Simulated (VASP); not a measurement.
# LaRu2 (Fd-3m) in VASP: single point with r2SCAN

Aim: the single point of LaRu2 with r2SCAN.

Program: VASP 6.6.1. These are calculated values, not measurements. Logs are shortened: lines on timing, memory, paths and dates and some standing lists are left out, and cuts for length are marked.

## 1. The cell of the first run

The structure is cubic, space group Fd-3m (No. 227). Conventional cell: a = 7.797 Å, b = 7.797 Å, c = 7.797 Å, α = 90.00°, β = 90.00°, γ = 90.00°. Within 3.6 Å of Ru (site symmetry -3m) lie 6 Ru at 2.76 Å and 6 La at 3.23 Å. La (site symmetry -43m) has 12 Ru at 3.23 Å and 4 La at 3.38 Å within 4.3 Å.

## 2. Single point, r2SCAN

The input, POSCAR:

```
LaRu2
1.0
    0.0000000000      3.8985038100      3.8985038100
    3.8985038100      0.0000000000      3.8985038100
    3.8985038100      3.8985038100      0.0000000000
Ru La
4 2
Direct
    0.6250000000      0.6250000000      0.6250000000
    0.1250000000      0.6250000000      0.6250000000
    0.6250000000      0.6250000000      0.1250000000
    0.6250000000      0.1250000000      0.6250000000
    0.0000000000      0.0000000000      0.0000000000
    0.2500000000      0.2500000000      0.2500000000
```

The input, INCAR.step1:

```
SYSTEM = LaRu2
ALGO     = Normal         ! electronic algorithm
EDIFF    = 1E-4           ! SCF threshold, eV
ENCUT    = 520            ! plane-wave cutoff, eV
GGA      = PE             ! functional
ISMEAR   = -1             ! smearing method
LASPH    = .TRUE.         ! aspherical terms in the spheres
LCHARG   = .FALSE.        ! write CHGCAR
LREAL    = .FALSE.        ! projectors in reciprocal space
LWAVE    = .TRUE.         ! write WAVECAR
NBANDS   = 48             ! bands
NELM     = 60             ! most SCF steps
PREC     = Accurate       ! precision mode
SIGMA    = 0.1            ! smearing width, eV
```

The input, INCAR.step2:

```
SYSTEM = LaRu2
ALGO     = Normal         ! electronic algorithm
EDIFF    = 1E-6           ! SCF threshold, eV
ENCUT    = 520            ! plane-wave cutoff, eV
ISIF     = 2              ! what is computed and relaxed
ISMEAR   = -1             ! smearing method
ISTART   = 1            
LASPH    = .TRUE.         ! aspherical terms in the spheres
LCHARG   = .TRUE.         ! write CHGCAR
LELF     = .TRUE.         ! ELF
LMIXTAU  = .TRUE.       
LREAL    = .FALSE.        ! projectors in reciprocal space
LVHAR    = .TRUE.       
LWAVE    = .FALSE.        ! write WAVECAR
METAGGA  = R2SCAN         ! meta-GGA
NBANDS   = 48             ! bands
NELM     = 60             ! most SCF steps
PREC     = Accurate       ! precision mode
SIGMA    = 0.1            ! smearing width, eV
```

The input, KPOINTS:

```
k-points
0
G
  8 8 8
  0 0 0
```

Potentials or basis: VASP PAW PBE potentials, release 64 (Ru_pv, La).

The run is started by

```console
> cat potpaw_PBE.64/Ru_pv/POTCAR potpaw_PBE.64/La/POTCAR > POTCAR
> cp INCAR.step1 INCAR
> mpirun -np 1 vasp_std > vasp.out
> cp INCAR.step2 INCAR
> mpirun -np 1 vasp_std > vasp.out
```

OUTCAR:

```text
SYSTEM = LaRu2
   EDIFF = 1E-6
   ENCUT = 520
   ISIF = 2
   ISMEAR = -1
   ISTART = 1
   LASPH = .TRUE.
   LREAL = .FALSE.
   METAGGA = R2SCAN
   NELM = 60
   PREC = Accurate

 ion  position               nearest neighbor table
   1  0.625  0.625  0.625-   2 2.76   3 2.76   4 2.76   3 2.76   4 2.76   2 2.76   6 3.23   5 3.23
                             6 3.23   5 3.23   6 3.23   5 3.23
   2  0.125  0.625  0.625-   1 2.76   3 2.76   4 2.76   1 2.76   3 2.76   4 2.76   5 3.23   6 3.23
                             5 3.23   6 3.23   6 3.23   5 3.23
   3  0.625  0.625  0.125-   1 2.76   1 2.76   2 2.76   4 2.76   4 2.76   2 2.76   6 3.23   5 3.23
                             6 3.23   5 3.23   6 3.23   5 3.23
   4  0.625  0.125  0.625-   1 2.76   3 2.76   1 2.76   2 2.76   3 2.76   2 2.76   6 3.23   5 3.23
                             6 3.23   5 3.23   6 3.23   5 3.23
   5  0.000  0.000  0.000-   1 3.23   3 3.23   4 3.23   1 3.23   2 3.23   3 3.23   1 3.23   2 3.23
                             4 3.23   3 3.23   2 3.23   4 3.23   6 3.38   6 3.38   6 3.38   6 3.38
   6  0.250  0.250  0.250-   3 3.23   1 3.23   2 3.23   4 3.23   1 3.23   2 3.23   3 3.23   1 3.23
                             3 3.23   4 3.23   4 3.23   2 3.23   5 3.38   5 3.38   5 3.38   5 3.38

  LATTYP: Found a face centered cubic cell.
 ALAT       =     7.7970076200

  Lattice vectors:

 A1 = (   0.0000000000,   3.8985038100,   3.8985038100)
 A2 = (   3.8985038100,   0.0000000000,   3.8985038100)
 A3 = (   3.8985038100,   3.8985038100,   0.0000000000)

Analysis of symmetry for initial positions (statically):
=====================================================================
 Subroutine PRICEL returns:
 Original cell was already a primitive cell.

 Routine SETGRP: Setting up the symmetry group for a
 face centered cubic supercell.

 Subroutine GETGRP returns: Found 48 space group operations
 (whereof 24 operations were pure point group operations)
 out of a pool of 48 trial point group operations.

The static configuration has the point symmetry T_d .
 The point group associated with its full space group is O_h .

Analysis of symmetry for dynamics (positions and initial velocities):
=====================================================================
 Subroutine PRICEL returns:
 Original cell was already a primitive cell.

 Routine SETGRP: Setting up the symmetry group for a
 face centered cubic supercell.

 Subroutine GETGRP returns: Found 48 space group operations
 (whereof 24 operations were pure point group operations)
 out of a pool of 48 trial point group operations.

The dynamic configuration has the point symmetry T_d .
 The point group associated with its full space group is O_h .

 Subroutine INISYM returns: Found 48 space group operations
 (whereof 24 operations are pure point group operations),
 and found     1 'primitive' translations

----------------------------------------------------------------------------------------

                                     Primitive cell

  volume of cell :     118.5015

  direct lattice vectors                    reciprocal lattice vectors
     0.000000000  3.898503810  3.898503810    -0.128254331  0.128254331  0.128254331
     3.898503810  0.000000000  3.898503810     0.128254331 -0.128254331  0.128254331
     3.898503810  3.898503810  0.000000000     0.128254331  0.128254331 -0.128254331

  length of vectors
     5.513316961  5.513316961  5.513316961     0.222143018  0.222143018  0.222143018

  position of ions in fractional coordinates (direct lattice)
     0.625000000  0.625000000  0.625000000
     0.125000000  0.625000000  0.625000000
     0.625000000  0.625000000  0.125000000
     0.625000000  0.125000000  0.625000000
     0.000000000  0.000000000  0.000000000
     0.250000000  0.250000000  0.250000000

  ion indices of the primitive-cell ions
   primitive index   ion index
                 1           1
                 2           2
                 3           3
                 4           4
                 5           5
                 6           6

----------------------------------------------------------------------------------------

 KPOINTS: k-points

Automatic generation of k-mesh.
 Grid dimensions read from file:
 generate k-points for:    8    8    8

 Generating k-lattice:

  Cartesian coordinates                     Fractional coordinates (reciprocal lattice)
    -0.016031791  0.016031791  0.016031791     0.125000000  0.000000000  0.000000000
     0.016031791 -0.016031791  0.016031791     0.000000000  0.125000000  0.000000000
     0.016031791  0.016031791 -0.016031791     0.000000000  0.000000000  0.125000000

  Length of vectors
     0.027767877  0.027767877  0.027767877

  Shift w.r.t. Gamma in fractional coordinates (k-lattice)
     0.000000000  0.000000000  0.000000000

 Subroutine IBZKPT returns following result:
 ===========================================

 Found     29 irreducible k-points:

 Following reciprocal coordinates:
            Coordinates               Weight
  0.000000  0.000000  0.000000      1.000000
  0.125000  0.000000  0.000000      8.000000
  0.250000  0.000000  0.000000      8.000000
  0.375000  0.000000  0.000000      8.000000
  0.500000  0.000000  0.000000      4.000000
  0.125000  0.125000  0.000000      6.000000
[... 16 lines left out ...]
  0.500000  0.250000  0.125000     48.000000
 -0.375000  0.250000  0.125000     24.000000
 [... further k-points ...]
   k-points           NKPTS =     29   k-points in BZ     NKDIM =     29   number of bands    NBANDS=     48
   number of dos      NEDOS =    301   number of ions     NIONS =      6
   total plane-waves  NPLWV =  74088
   dimension x,y,z NGX =    42 NGY =   42 NGZ =   42
   dimension x,y,z NGXF=    84 NGYF=   84 NGZF=   84
   ions per type =               4   2
   NGX,Y,Z   is equivalent  to a cutoff of  12.66, 12.66, 12.66 a.u.
   NGXF,Y,Z  is equivalent  to a cutoff of  25.33, 25.33, 25.33 a.u.
 SYSTEM =  LaRu2
   PREC   = accura    normal or accurate (medium, high low for compatibility)
   ISTART =      1    job   : 0-new  1-cont  2-samecut
   ICHARG =      0    charge: 1-file 2-atom 10-const
   ISPIN  =      1    spin polarized calculation?
   LNONCOLLINEAR =      F non collinear calculations
   LSORBIT =      F    spin-orbit coupling
   LASPH  =      T    aspherical Exc in radial PAW
   ENCUT  =  520.0 eV  38.22 Ry    6.18 a.u.  10.25 10.25 10.25*2*pi/ulx,y,z
   NELM   =     60;   NELMIN=  2; NELMDL=  0     # of ELM steps
   EDIFF  = 0.1E-05   stopping-criterion for ELM
   LREAL  =      F    real-space projection
   EDIFFG = 0.1E-04   stopping-criterion for IOM
   NSW    =      0    number of steps for IOM
   IBRION =     -1    ionic relax: 0-MD 1-quasi-New 2-CG
   NFREE  =      0    steps in history (QN), initial steepest desc. (CG)
   ISIF   =      2    stress and relaxation
   ISYM   =      2    0-nonsym 1-usesym 2-fastsym
   POTIM  = 0.5000    time-step for ionic-motion
   TEBEG  =    0.0;   TEEND  =   0.0 temperature during run
   PSTRESS=    0.0 pullay stress
   NELECT =      78.0000    total number of electrons
   NUPDOWN=      -1.0000    fix difference up-down
   EMIN   =  10.00;   EMAX   =-10.00  energy-range for DOS
   EFERMI =   0.00;   METHOD = LEGACY
   ISMEAR =    -1;   SIGMA  =   0.10  broadening in eV -4-tet -1-fermi 0-gaus
   EFERMI_NEDOS =   21; number of points for ismear=-14 and -15
   IALGO  =     38    algorithm
   IMIX   =      4    mixing-type and parameters
     AMIX     =   0.40;   BMIX     =  1.00
     AMIX_MAG =   1.60;   BMIX_MAG =  1.00
  volume/ion in A,a.u.               =      19.75       133.28
  Fermi-wavevector in a.u.,A,eV,Ry     =   1.424071  2.691105 27.592331  2.027979
  Thomas-Fermi vector in A             =   2.544601
   LORBIT       =      0    0 simple, 1 ext, 2 COOP (PROOUT), +10 PAW based schemes
   METAGGA = R2SCAN    functional components
   LHFCALC =     F    Hartree Fock is set to
   AEXX    =    0.0000 exact exchange contribution
   IVDW    =     0    specifies the selected vdW correction
   LEPSILON=     F    determine dielectric tensor
   LRPA    =     F    only Hartree local field effects (RPA)
 non-spin polarized calculation
  energy-cutoff  :      520.00
  volume of cell :      118.50
 maximum number of plane-waves:      3250
 NGX is ok and might be reduce to    42
   NGX = 21   NGY = 21   NGZ = 21

 number of electron      77.9999998 magnetization

 Free energy of the ion-electron system (eV)
  ---------------------------------------------------
  ext. energy  EPLUGINS =         0.00000000
  ---------------------------------------------------
  free energy    TOTEN  =      -161.90288153 eV

  energy without entropy =     -161.64357708  energy(sigma->0) =     -161.77322931

 E-fermi :  10.3075     XC(G=0): -12.9837

 val. band max:       10.3038942453   @ k =   0.2500   0.1250   0.0000
 cond. band min:      10.3115463418   @ k =   0.3750   0.2500   0.1250
 fundamental gap:      0.0076520965
 Fermi energy:        10.3075424518

 k-point     1 :       0.0000    0.0000    0.0000
  band No.  band energies     occupation
      1     -33.7512      2.00000
      2     -33.3205      2.00000
      3     -33.3205      2.00000
      4     -33.3205      2.00000
      5     -33.1597      2.00000
      6     -33.1597      2.00000
[... 40 lines left out ...]
     47      12.6322      0.00000
     48      13.3579      0.00000

 k-point     2 :       0.1250    0.0000    0.0000
  band No.  band energies     occupation
      1     -33.7339      2.00000
      2     -33.3182      2.00000
      3     -33.3128      2.00000
      4     -33.3128      2.00000
      5     -33.1556      2.00000
      6     -33.1556      2.00000
[... 40 lines left out ...]
     47      12.7440      0.00000
     48      13.1931      0.00000

 k-point     3 :       0.2500    0.0000    0.0000
  band No.  band energies     occupation
      1     -33.6887      2.00000
      2     -33.3097      2.00000
      3     -33.2941      2.00000
      4     -33.2941      2.00000
      5     -33.1411      2.00000
      6     -33.1411      2.00000
[... 1060 lines left out ...]
     47      12.9179      0.00000
     48      13.2862      0.00000

 k-point    24 :      -0.3750    0.2500    0.1250
  band No.  band energies     occupation
      1     -33.5667      2.00000
      2     -33.3522      2.00000
      3     -33.2367      2.00000
      4     -33.2271      2.00000
      5     -33.1395      2.00000
      6     -33.0879      2.00000
[... 40 lines left out ...]
     47      13.1667      0.00000
     48      13.2782      0.00000

 [... further k-points ...]

------------------------ aborting loop because EDIFF is reached ----------------------------------------

  FORCE on cell =-STRESS in cart. coord.  units (eV):
  Direction    XX          YY          ZZ          XY          YZ          ZX
  --------------------------------------------------------------------------------------
  -------------------------------------------------------------------------------------
  Total       -4.5717557     -4.5717557     -4.5717557      0.0000000      0.0000000      0.0000000
  in kB      -61.8115606    -61.8115606    -61.8115606      0.0000000      0.0000000      0.0000000
  external PRESSURE =     -61.8115606 kB  Pullay stress =       0.0000000 kB

 VOLUME and BASIS-vectors are now :
 -----------------------------------------------------------------------------
  energy-cutoff  :      520.00
  volume of cell :      118.50
      direct lattice vectors                 reciprocal lattice vectors
     0.000000000  3.898503810  3.898503810    -0.128254331  0.128254331  0.128254331
     3.898503810  0.000000000  3.898503810     0.128254331 -0.128254331  0.128254331
     3.898503810  3.898503810  0.000000000     0.128254331  0.128254331 -0.128254331

 POSITION                                       TOTAL-FORCE (eV/Angst)
 -----------------------------------------------------------------------------------
      4.87313      4.87313      4.87313        -0.000000     -0.000000     -0.000000
      4.87313      2.92388      2.92388        -0.000000      0.000000     -0.000000
      2.92388      2.92388      4.87313        -0.000000      0.000000     -0.000000
      2.92388      4.87313      2.92388        -0.000000     -0.000000     -0.000000
      0.00000      0.00000      0.00000        -0.000000     -0.000000     -0.000000
      1.94925      1.94925      1.94925         0.000000      0.000000      0.000000
 -----------------------------------------------------------------------------------
    total drift:                                0.000000      0.000000      0.000000

  FREE ENERGIE OF THE ION-ELECTRON SYSTEM (eV)
  ---------------------------------------------------
  free  energy   TOTEN  =      -161.9028815273 eV

  energy  without entropy=     -161.6435770837  energy(sigma->0) =     -161.77322931
```

Run time: 9.8 min. Hardware: 1 thread of Intel Xeon Platinum 8488C (Sapphire Rapids), shared host; peak memory 0.37 GiB.

What came out:

| Item | Value |
| --- | --- |
| Free energy | -161.9029 eV |
| Pressure | -6.2 GPa |
| Band gap on the k mesh | zero (bands 39 and 40 overlap by 0.71 eV) |

Caveat: the cell stands under tension; the PAW data sets were made with another functional, which shifts forces and pressure a little; spin-orbit coupling is left out, which moves the levels of the heavy elements.
